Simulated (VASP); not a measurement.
# Hf, stacking-fault energies: which settings are enough?

Hf, P6_3/mmc (no. 194), 6 atoms in the cell. PBE, tilted supercell; PAW potentials Hf_pv (PBE set). VASP 6.6.1.

Wanted: fault energies within 12 mJ/m².

Layers: 6; Slip plane: (0001); Slip vector: 1/3<10-10>.

The series start from k-point spacing (1/Å): 0.25; Cutoff (eV): 280; Smearing width (eV): 0.15; Layers: 6. Each series keeps the choices made before it, and each single choice may use up half of a tolerance. Times cover all steps of a run.

## k-point spacing (1/Å)

| k-point spacing (1/Å) | Fault energies, largest deviation (mJ/m²) | Time (s) |
|---|---|---|
| 0.45 | 273 | 240 |
| 0.25 | 36 | 686 |
| 0.16 (reference) | 0 | 1662 |

## Cutoff (eV)

| Cutoff (eV) | Fault energies, largest deviation (mJ/m²) | Time (s) |
|---|---|---|
| 180 | 29 | 724 |
| 280 | 1 | 1662 |
| 360 (reference) | 0 | 2208 |

## Smearing width (eV)

| Smearing width (eV) | Fault energies, largest deviation (mJ/m²) | Time (s) |
|---|---|---|
| 0.4 | 10 | 2099 |
| 0.15 | 1 | 1662 |
| 0.05 (reference) | 0 | 2165 |

## Question

The rows run from the loosest to the tightest. For each series: choose the loosest value from which every tighter one stays within half of the tolerance.

## Answer

- k-point spacing (1/Å): 0.16, the tightest run, since the next looser one is off by more than half of the tolerance (convergence isn't shown beyond it)
- Cutoff (eV): 280
- Smearing width (eV): 0.15

A joint check of all choices isn't shown.

## The input

INCAR.step1:
```
PREC = Accurate
ENCUT = 330
EDIFF = 1E-7
ISMEAR = 1
SIGMA = 0.15
ALGO = Normal
LREAL = False
LASPH = True
NELM = 100
LWAVE = False
LCHARG = False
IBRION = 2
NSW = 30
ISIF = 3
EDIFFG = -0.005
KPAR = 4
```

INCAR.step2:
```
PREC = Accurate
ENCUT = 280
EDIFF = 1E-6
ISMEAR = 1
SIGMA = 0.15
ALGO = Normal
LREAL = False
LASPH = True
NELM = 100
LWAVE = False
LCHARG = False
KPAR = 4
NCORE = 1
```

INCAR.step3, as INCAR.step2 but for:
```
+ IBRION = 2
+ NSW = 20
+ EDIFFG = -0.02
```

KPOINTS.step1:
```
k-points
0
Gamma
  12 12 7
```

KPOINTS.step2:
```
Automatic mesh
0
Gamma
  15 15 3
  0 0 0
```

POSCAR.step1:
```
Hf
1.0
    3.1967000000      0.0000000000      0.0000000000
   -1.5983500000      2.7684234100      0.0000000000
    0.0000000000      0.0000000000      5.0578000000
Hf
2
Direct
    0.6666666700      0.3333333300      0.7500000000
    0.3333333300      0.6666666700      0.2500000000
```

POSCAR.step2:
```
Hf
1.0
    3.1995177198      0.0000000000      0.0000000000
   -1.5997588599      2.7708636269      0.0000000000
    0.0000000000      0.0000000000     15.1728509166
Hf
6
Direct
    0.6666666700      0.3333333300      0.0833350000
    0.3333333300      0.6666666700      0.2500016670
    0.6666666700      0.3333333300      0.4166683330
    0.3333333300      0.6666666700      0.5833350000
    0.6666666700      0.3333333300      0.7500016670
    0.3333333300      0.6666666700      0.9166683330
```

POSCAR.step3:
```
Hf
1.0
    3.1995177198      0.0000000000      0.0000000000
   -1.5997588599      2.7708636269      0.0000000000
   -0.3999397150     -0.2309053022     15.1728509166
Hf
6
Selective dynamics
Direct
    0.6805558370      0.3402779130      0.0833350000  F F T
    0.3750002740      0.6875001420      0.2500016670  F F T
    0.7361113920      0.3680556910      0.4166683330  F F T
    0.4305558300      0.7152779200      0.5833350000  F F T
    0.7916669480      0.3958334690      0.7500016670  F F T
    0.4861113860      0.7430556980      0.9166683330  F F T
```

POSCAR.step4:
```
Hf
1.0
    3.1995177198      0.0000000000      0.0000000000
   -1.5997588599      2.7708636269      0.0000000000
   -0.7998794299     -0.4618106045     15.1728509166
Hf
6
Selective dynamics
Direct
    0.6944450030      0.3472224970      0.0833350000  F F T
    0.4166672190      0.7083336140      0.2500016670  F F T
    0.8055561140      0.4027780520      0.4166683330  F F T
    0.5277783300      0.7638891700      0.5833350000  F F T
    0.9166672260      0.4583336080      0.7500016670  F F T
    0.6388894410      0.8194447260      0.9166683330  F F T
```

POSCAR.step5:
```
Hf
1.0
    3.1995177198      0.0000000000      0.0000000000
   -1.5997588599      2.7708636269      0.0000000000
   -1.1998191449     -0.6927159067     15.1728509166
Hf
6
Selective dynamics
Direct
    0.7083341700      0.3541670800      0.0833350000  F F T
    0.4583341630      0.7291670870      0.2500016670  F F T
    0.8750008370      0.4375004130      0.4166683330  F F T
    0.6250008300      0.8125004200      0.5833350000  F F T
    0.0416675030      0.5208337470      0.7500016670  F F T
    0.7916674970      0.8958337530      0.9166683330  F F T
```

POSCAR.step6:
```
Hf
1.0
    3.1995177198      0.0000000000      0.0000000000
   -1.5997588599      2.7708636269      0.0000000000
   -1.5997588599     -0.9236212090     15.1728509166
Hf
6
Selective dynamics
Direct
    0.7222233370      0.3611116630      0.0833350000  F F T
    0.5000011080      0.7500005590      0.2500016670  F F T
    0.9444455590      0.4722227740      0.4166683330  F F T
    0.7222233300      0.8611116700      0.5833350000  F F T
    0.1666677810      0.5833338860      0.7500016670  F F T
    0.9444455520      0.9722227810      0.9166683330  F F T
```

Commands (each step's output is kept before the next begins):
```
cat potpaw_PBE.64/Hf_pv/POTCAR > POTCAR
cp INCAR.step1 INCAR
cp KPOINTS.step1 KPOINTS
cp POSCAR.step1 POSCAR
mpirun -np 4 vasp_std > vasp.out
rm WAVECAR CHG
cp INCAR.step2 INCAR
cp KPOINTS.step2 KPOINTS
cp POSCAR.step2 POSCAR
mpirun -np 4 vasp_std > vasp.out
rm WAVECAR CHG
cp INCAR.step3 INCAR
cp POSCAR.step3 POSCAR
mpirun -np 4 vasp_std > vasp.out
rm WAVECAR CHG
cp POSCAR.step4 POSCAR
mpirun -np 4 vasp_std > vasp.out
rm WAVECAR CHG
cp POSCAR.step5 POSCAR
mpirun -np 4 vasp_std > vasp.out
rm WAVECAR CHG
cp POSCAR.step6 POSCAR
mpirun -np 4 vasp_std > vasp.out
```

Limits: the atoms relax along the third lattice vector alone, which leans a little with the slip; energies under about 10 mJ/m² aren't resolved.

The chosen input took VASP 6.6.1 1662 s on 4 cores (Intel Xeon Platinum 8488C (Sapphire Rapids)), a shared host.

## An input that fails: tetrahedra on too few k points

VASP's message: IBZKPT: tetrahedron method fails for NKPT<4. NKPT = 1.

Changes against the starting input:
```
(step 2)
- ISMEAR = 1
+ ISMEAR = -5
(KPOINTS.step2)
-  10 10 2
+  1 1 1
```
